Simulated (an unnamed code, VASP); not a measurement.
# H3CCl: VASP beside the unnamed code, part 2 of 2

Aim: how closely do two programs agree when they are given the same cell, functional and k mesh? The cell is taken from a series of runs on this material, whose earlier steps may have relaxed, scaled, displaced or heated it; both programs get it as it stands.

VASP 6.6.1 and the unnamed code.

So far. Step 4 (Side by side): The forces differ by 34 meV/Å r.m.s., which is 36.0 % of the r.m.s. force of 0.094 eV/Å (both taken over all components). A gap on the mesh is an upper bound, since the band edges may lie between its points.

## (6) VASP: single point, LDA

Level of this step: LDA; plane waves and PAW (Cl, C, H) (VASP).

The same cell, functional (in two slightly different forms), mesh and smearing now go to VASP, with its own data sets.

INCAR reads:

```
SYSTEM = H3CCl
PREC = Accurate
ENCUT = 600
EDIFF = 1E-06
NELM = 120
ISMEAR = -1
SIGMA = 0.02
LREAL = .FALSE.
ALGO = Normal
GGA = PW92
NBANDS = 24
LORBIT = 11
LWAVE = .FALSE.
LCHARG = .FALSE.
ISIF = 2
LASPH = .TRUE.
GGA_COMPAT = .FALSE.
EFERMI = MIDGAP
KPAR = 2
```

POSCAR reads:

```
H3CCl
1.0
    3.2503690000     -2.5605060000      0.0000000000
    3.2503690000      2.5605060000      0.0000000000
    0.0000000000      0.0000000000      7.6516550000
Cl C H
2 2 6
Direct
    0.8642630000      0.1357370000      0.2531320000
    0.1357370000      0.8642630000      0.7531320000
    0.6251400000      0.3748600000      0.4241520000
    0.3748600000      0.6251400000      0.9241520000
    0.5158320000      0.2073800000      0.5034350000
    0.7926200000      0.4841680000      0.5034350000
    0.4841680000      0.7926200000      0.0034350000
    0.2073800000      0.5158320000      0.0034350000
    0.4302080000      0.5697920000      0.3635460000
    0.5697920000      0.4302080000      0.8635460000
```

KPOINTS reads:

```
Automatic mesh
0
Gamma
6 6 4
0 0 0
```

PAW data sets: Cl, C and H (LDA family, release 64).

The run is started by

```bash
mpirun -np 2 vasp_std
```

Numbers of over 12 decimals in the logs are rounded to 6 here.

What it wrote:

```text
[banner, memory and clock lines left out]
running    2 mpi-ranks, on    1 nodes
[...]
[... a notice as in an earlier step ...]

 LDA part: xc-table for (Slater(with rela. corr.)+PW92), standard interpolation
 POSCAR, INCAR and KPOINTS ok, starting setup
[...]
entering main loop
       N       E                     dE             d eps       ncg     rms          rms(c)
DAV:   1     0.131405557893E+03    0.13141E+03   -0.12997E+04  1872   0.110E+03
DAV:   2    -0.385181597970E+02   -0.16992E+03   -0.16354E+03  2520   0.203E+02
DAV:   3    -0.521601301213E+02   -0.13642E+02   -0.13578E+02  2528   0.607E+01
DAV:   4    -0.523725324037E+02   -0.21240E+00   -0.21234E+00  2288   0.920E+00
[...]
DAV:  12    -0.476593140067E+02   -0.28895E-04   -0.93712E-05  2264   0.501E-02    0.159E-02
DAV:  13    -0.476593153807E+02   -0.13740E-05   -0.12230E-05  2544   0.200E-02    0.113E-02
DAV:  14    -0.476593157887E+02   -0.40809E-06   -0.23741E-06  1832   0.851E-03
   1 F= -.47659316E+02 E0= -.47659316E+02  d E =0.000000E+00
```

From OUTCAR (step 6):

```text
  Total       -0.6445956     -1.7908422     -1.7030260      0.0000000      0.0000000      0.0000000
  in kB       -8.1087529    -22.5280739    -21.4233817      0.0000000      0.0000000      0.0000000
  external PRESSURE =     -17.3534028 kB  Pullay stress =       0.0000000 kB

 POSITION                                       TOTAL-FORCE (eV/Angst)
 -----------------------------------------------------------------------------------
      3.25037     -1.86540      1.93688        -0.000000      0.206860      0.214799
      3.25037      1.86540      5.76271        -0.000000     -0.206860      0.214799
      3.25037     -0.64084      3.24546        -0.000000     -0.170987     -0.387667
      3.25037      0.64084      7.07129        -0.000000      0.170987     -0.387667
      2.35071     -0.78979      3.85211        -0.166140     -0.001982      0.069456
      4.15003     -0.78979      3.85211         0.166140     -0.001982      0.069456
      4.15003      0.78979      0.02628         0.166140      0.001982      0.069456
      2.35071      0.78979      0.02628        -0.166140      0.001982      0.069456
      3.25037      0.35741      2.78173        -0.000000     -0.021775      0.033955
      3.25037     -0.35741      6.60756        -0.000000      0.021775      0.033955
 -----------------------------------------------------------------------------------
    total drift:                               -0.000000     -0.000000     -0.000060

  FREE ENERGIE OF THE ION-ELECTRON SYSTEM (eV)
  ---------------------------------------------------
  free  energy   TOTEN  =       -47.6593157887 eV

  energy  without entropy=      -47.6593157887  energy(sigma->0) =      -47.65931579

[... 2 parts as in an earlier step ...]

[... 1 further part left out ...]
[key lines of the parts left out:]
E-fermi :   0.3437
```

The run ends at a pressure of -1.74 GPa, with forces up to 0.42 eV/Å.

## (7) Comparison

What differs besides the data sets and the points named for the pairs above, as far as they apply: VASP's log shows a relativistic correction to its local exchange, the unnamed code's none. Total energies have different zeros and are not compared.

Both answers:

```tsv
quantity	unnamed code	VASP	difference
pressure (GPa)	-1.57	-1.74	+0.16
gap on the k mesh (eV)	5.208	5.235	-0.026
```

Forces (eV/Å; atoms numbered as in POSCAR):

```tsv
atom	unnamed code x, y, z	VASP x, y, z
Cl1	0.000, 0.155, 0.160	0.000, 0.207, 0.215
Cl2	0.000, -0.155, 0.160	0.000, -0.207, 0.215
C3	0.000, -0.107, -0.320	0.000, -0.171, -0.388
C4	0.000, 0.107, -0.320	0.000, 0.171, -0.388
H5	-0.150, 0.001, 0.059	-0.166, -0.002, 0.069
H6	0.150, 0.001, 0.059	0.166, -0.002, 0.069
H7	0.150, -0.001, 0.059	0.166, 0.002, 0.069
H8	-0.150, -0.001, 0.059	-0.166, 0.002, 0.069
H9	0.000, -0.039, 0.042	0.000, -0.022, 0.034
H10	0.000, 0.039, 0.042	0.000, 0.022, 0.034
```

The forces differ by 32 meV/Å r.m.s., which is 21.5 % of the r.m.s. force of 0.149 eV/Å (both taken over all components). A gap on the mesh is an upper bound, since the band edges may lie between its points.

## (8) VASP: single point, r2SCAN

A single point takes one fixed geometry, so differences don't come from the geometry; what else differs is listed under the comparison.

INCAR reads:

```
SYSTEM = H3CCl
PREC = Accurate
ENCUT = 660
EDIFF = 1E-06
NELM = 120
ISMEAR = -1
SIGMA = 0.02
LREAL = .FALSE.
ALGO = Normal
METAGGA = R2SCAN
LASPH = .TRUE.
NBANDS = 24
LORBIT = 11
LWAVE = .FALSE.
LCHARG = .FALSE.
ISIF = 2
GGA_COMPAT = .FALSE.
EFERMI = MIDGAP
LMIXTAU = .TRUE.
KPAR = 2
```

POSCAR is that of step 6.

KPOINTS is that of step 6.

The projector-augmented-wave data sets are Cl, C and H (PBE family, release 64).

The run is started by

```bash
mpirun -np 2 vasp_std
```

What it wrote:

```text
[banner, memory and clock lines left out]
running    2 mpi-ranks, on    1 nodes
[...]
[... a notice as in an earlier step ...]

 LDA part: xc-table for (None), standard interpolation
 POSCAR, INCAR and KPOINTS ok, starting setup
[...]
entering main loop
       N       E                     dE             d eps       ncg     rms          rms(c)
DAV:   1     0.129062302954E+03    0.12906E+03   -0.13948E+04  1872   0.121E+03
DAV:   2    -0.507279584695E+02   -0.17979E+03   -0.17216E+03  2528   0.215E+02
DAV:   3    -0.651353073597E+02   -0.14407E+02   -0.14340E+02  2512   0.633E+01
DAV:   4    -0.653397195878E+02   -0.20441E+00   -0.20433E+00  2304   0.887E+00
[...]
DAV:  18    -0.556293038077E+02   -0.17610E-05   -0.21375E-06  2072   0.148E-02    0.564E-03
DAV:  19    -0.556293068626E+02   -0.30549E-05   -0.14464E-06  1680   0.120E-02    0.182E-03
DAV:  20    -0.556293070043E+02   -0.14165E-06   -0.32588E-07  1464   0.465E-03
   1 F= -.55629307E+02 E0= -.55629307E+02  d E =0.000000E+00
```

OUTCAR, selected parts (step 8):

```text
  Total       -0.8816185     -1.1410356     -0.9397382      0.0000000      0.0000000      0.0000000
  in kB      -11.0904054    -14.3537683    -11.8215278      0.0000000      0.0000000      0.0000000
  external PRESSURE =     -12.4219005 kB  Pullay stress =       0.0000000 kB

 POSITION                                       TOTAL-FORCE (eV/Angst)
 -----------------------------------------------------------------------------------
      3.25037     -1.86540      1.93688         0.000000      0.023337      0.031472
      3.25037      1.86540      5.76271         0.000000     -0.023337      0.031472
      3.25037     -0.64084      3.24546         0.000000      0.303864      0.117935
      3.25037      0.64084      7.07129         0.000000     -0.303864      0.117935
      2.35071     -0.78979      3.85211         0.174233      0.043631     -0.172852
      4.15003     -0.78979      3.85211        -0.174233      0.043631     -0.172852
      4.15003      0.78979      0.02628        -0.174233     -0.043631     -0.172852
      2.35071      0.78979      0.02628         0.174233     -0.043631     -0.172852
      3.25037      0.35741      2.78173         0.000000     -0.413017      0.196298
      3.25037     -0.35741      6.60756         0.000000      0.413017      0.196298
 -----------------------------------------------------------------------------------
    total drift:                               -0.000000     -0.000000      0.000744

  FREE ENERGIE OF THE ION-ELECTRON SYSTEM (eV)
  ---------------------------------------------------
  free  energy   TOTEN  =       -55.6293070043 eV

  energy  without entropy=      -55.6293070043  energy(sigma->0) =      -55.62930700

[... 1 part as in an earlier step ...]

[... 2 further parts left out ...]
[key lines of the parts left out:]
E-fermi :   0.4950
```

The run ends at a pressure of -1.24 GPa, with forces up to 0.46 eV/Å.

## (9) the unnamed code: single point, r2SCAN

The same cell, functional, mesh and smearing now go to the unnamed code, which takes its cutoff from its data sets.

The cell is taken from a series of runs on this material, whose earlier steps may have relaxed, scaled, displaced or heated it; both programs get it as it stands.

input.yaml reads:

```yaml
crystal:
  lattice:
    - [3.250369, -2.560506, 0.0]
    - [3.250369, 2.560506, 0.0]
    - [0.0, 0.0, 7.651655]
  atoms:
    - { symbol: Cl, position: [0.864263, 0.135737, 0.253132] }
    - { symbol: Cl, position: [0.135737, 0.864263, 0.753132] }
    - { symbol: C, position: [0.62514, 0.37486, 0.424152] }
    - { symbol: C, position: [0.37486, 0.62514, 0.924152] }
    - { symbol: H, position: [0.515832, 0.20738, 0.503435] }
    - { symbol: H, position: [0.79262, 0.484168, 0.503435] }
    - { symbol: H, position: [0.484168, 0.79262, 0.003435] }
    - { symbol: H, position: [0.20738, 0.515832, 0.003435] }
    - { symbol: H, position: [0.430208, 0.569792, 0.363546] }
    - { symbol: H, position: [0.569792, 0.430208, 0.863546] }
kpoints:
  mp_grid: { grid: [6, 6, 4] }
  band_path:
    path:
      - [[0.0, 0.0, 0.0], [0.5, 0.5, 0.0], [0.594859, 0.405141, 0.0]]
      - [[0.405141, -0.405141, 0.0], [0.0, 0.0, 0.0], [0.0, 0.0, -0.5], [0.405141, -0.405141, -0.5]]
      - [[0.594859, 0.405141, -0.5], [0.5, 0.5, -0.5], [0.5, 0.5, 0.0]]
      - [[0.0, 0.0, 0.0], [0.5, 0.0, 0.0], [0.5, 0.0, -0.5]]
    npoints: 10
scf:
  occupations: { method: fermi_dirac, width: 0.02 }
  n_extra_bands: 24
hamiltonian:
  xc: r2scan
  pseudopotentials: { kind: paw }
output:
  forces: true
  stress: true
  dos:
    projected: true
    de: 0.05
    e_range: [-36, 12]
    nscf_kmesh: { grid: [10, 10, 6] }
  fatbands: true
```

The run is started by

```bash
dft run input.yaml --threads 2 --pin off --max-ram 4096MiB --backend cpu --events-out ev --progress --plain --runs-dir out
```

What it wrote:

```text
[...]
Crystal: 10 atoms, lattice volume = 127.363 Å³
Basis set: ecut = 500 eV, 3257 PW (Γ), exchange–correlation on 128×128×240 points (64 copies of the dense FFT grid, shifted against one another)
Bands: 38, of which v1, the nominal top of the filled ones, is band 14 counted from 1 (13 counted from 0)
Symmetry: 4 space group operations
[...]
k-point 0: bands = [... 10 lower, -2.2547, -2.0054, -1.9840, -1.6771, 5.0343, 5.3294, 5.8796, 6.9844, ... 20 higher]
  k-point 1: bands = [... 10 lower, -2.2157, -2.0262, -1.9583, -1.7264, 4.8322, 4.9401, 6.3643, 7.1080, ... 20 higher]
  k-point 2: bands = [... 10 lower, -2.1226, -2.1226, -1.8435, -1.8435, 4.6902, 4.6902, 6.9083, 6.9083, ... 20 higher]
  k-point 38: bands = [... 10 lower, -2.2801, -2.2801, -2.0780, -2.0780, 4.9464, 4.9464, 8.0192, 8.0192, ... 20 higher]
[key lines of the parts left out:]
SCF converged after 7 iterations
Free energy (F): -2768.977644 eV
Fermi energy:    1.406690 eV
P = ⅓ Tr σ = -1.1859 GPa (-11.859 kbar)
```

Wall time 78 s (2 threads of Arm Neoverse V2, shared host); peak memory 0.76 GiB.

## (10) Differences

What differs besides the data sets and the points named for the pairs above, as far as they apply: VASP keeps PBE cores, the unnamed code makes them for the functional; the cutoff is 500 eV in the unnamed code and 660 eV in VASP. Total energies have different zeros and are not compared.

The two programs side by side:

```tsv
quantity	unnamed code	VASP	difference
pressure (GPa)	-1.19	-1.24	+0.06
gap on the k mesh (eV)	6.058	6.089	-0.030
```

Forces (eV/Å; atoms numbered as in POSCAR):

```tsv
atom	unnamed code x, y, z	VASP x, y, z
Cl1	0.000, -0.032, -0.028	0.000, 0.023, 0.031
Cl2	0.000, 0.032, -0.028	0.000, -0.023, 0.031
C3	0.000, 0.389, 0.211	0.000, 0.304, 0.118
C4	0.000, -0.389, 0.211	0.000, -0.304, 0.118
H5	0.220, 0.053, -0.202	0.174, 0.044, -0.173
H6	-0.220, 0.053, -0.202	-0.174, 0.044, -0.173
H7	-0.220, -0.053, -0.202	-0.174, -0.044, -0.173
H8	0.220, -0.053, -0.202	0.174, -0.044, -0.173
H9	0.000, -0.461, 0.221	0.000, -0.413, 0.196
H10	0.000, 0.461, 0.221	0.000, 0.413, 0.196
```

The forces differ by 46 meV/Å r.m.s., which is 26.7 % of the r.m.s. force of 0.172 eV/Å (both taken over all components). A gap on the mesh is an upper bound, since the band edges may lie between its points.

## (11) What came out

```yaml
r_m_s_force_difference_single_point_pbesol: 34 meV/Å
r_m_s_force_difference_single_point_lda: 32 meV/Å
r_m_s_force_difference_single_point_r2scan: 46 meV/Å
```

**Reading.** The r.m.s. force difference is 46 meV/Å (single point, r2SCAN), beyond the 12 meV/Å picked in this series as the mark of a large difference. What causes the difference of the single point, PBEsol pair stays open here. What causes the difference of the single point, LDA pair stays open here. What causes the difference of the single point, r2SCAN pair stays open here. How closely two codes agree says nothing of how well the functional describes the real material.

[Lines on the potential files, build, host, timing and source positions are cut from VASP's logs without a mark.]

[Logs are printed without paths, hosts, clocks, repeated set-up lines and the standing remarks that a program may print on its own settings, such as how far it seeks lower states.]

[Hosts, paths, dates, database ids (printed as entryN), source tags and the programs' standing remarks are cut or masked in the printed files.]

[VASP runs that did not converge can be left out without a line of their own.]
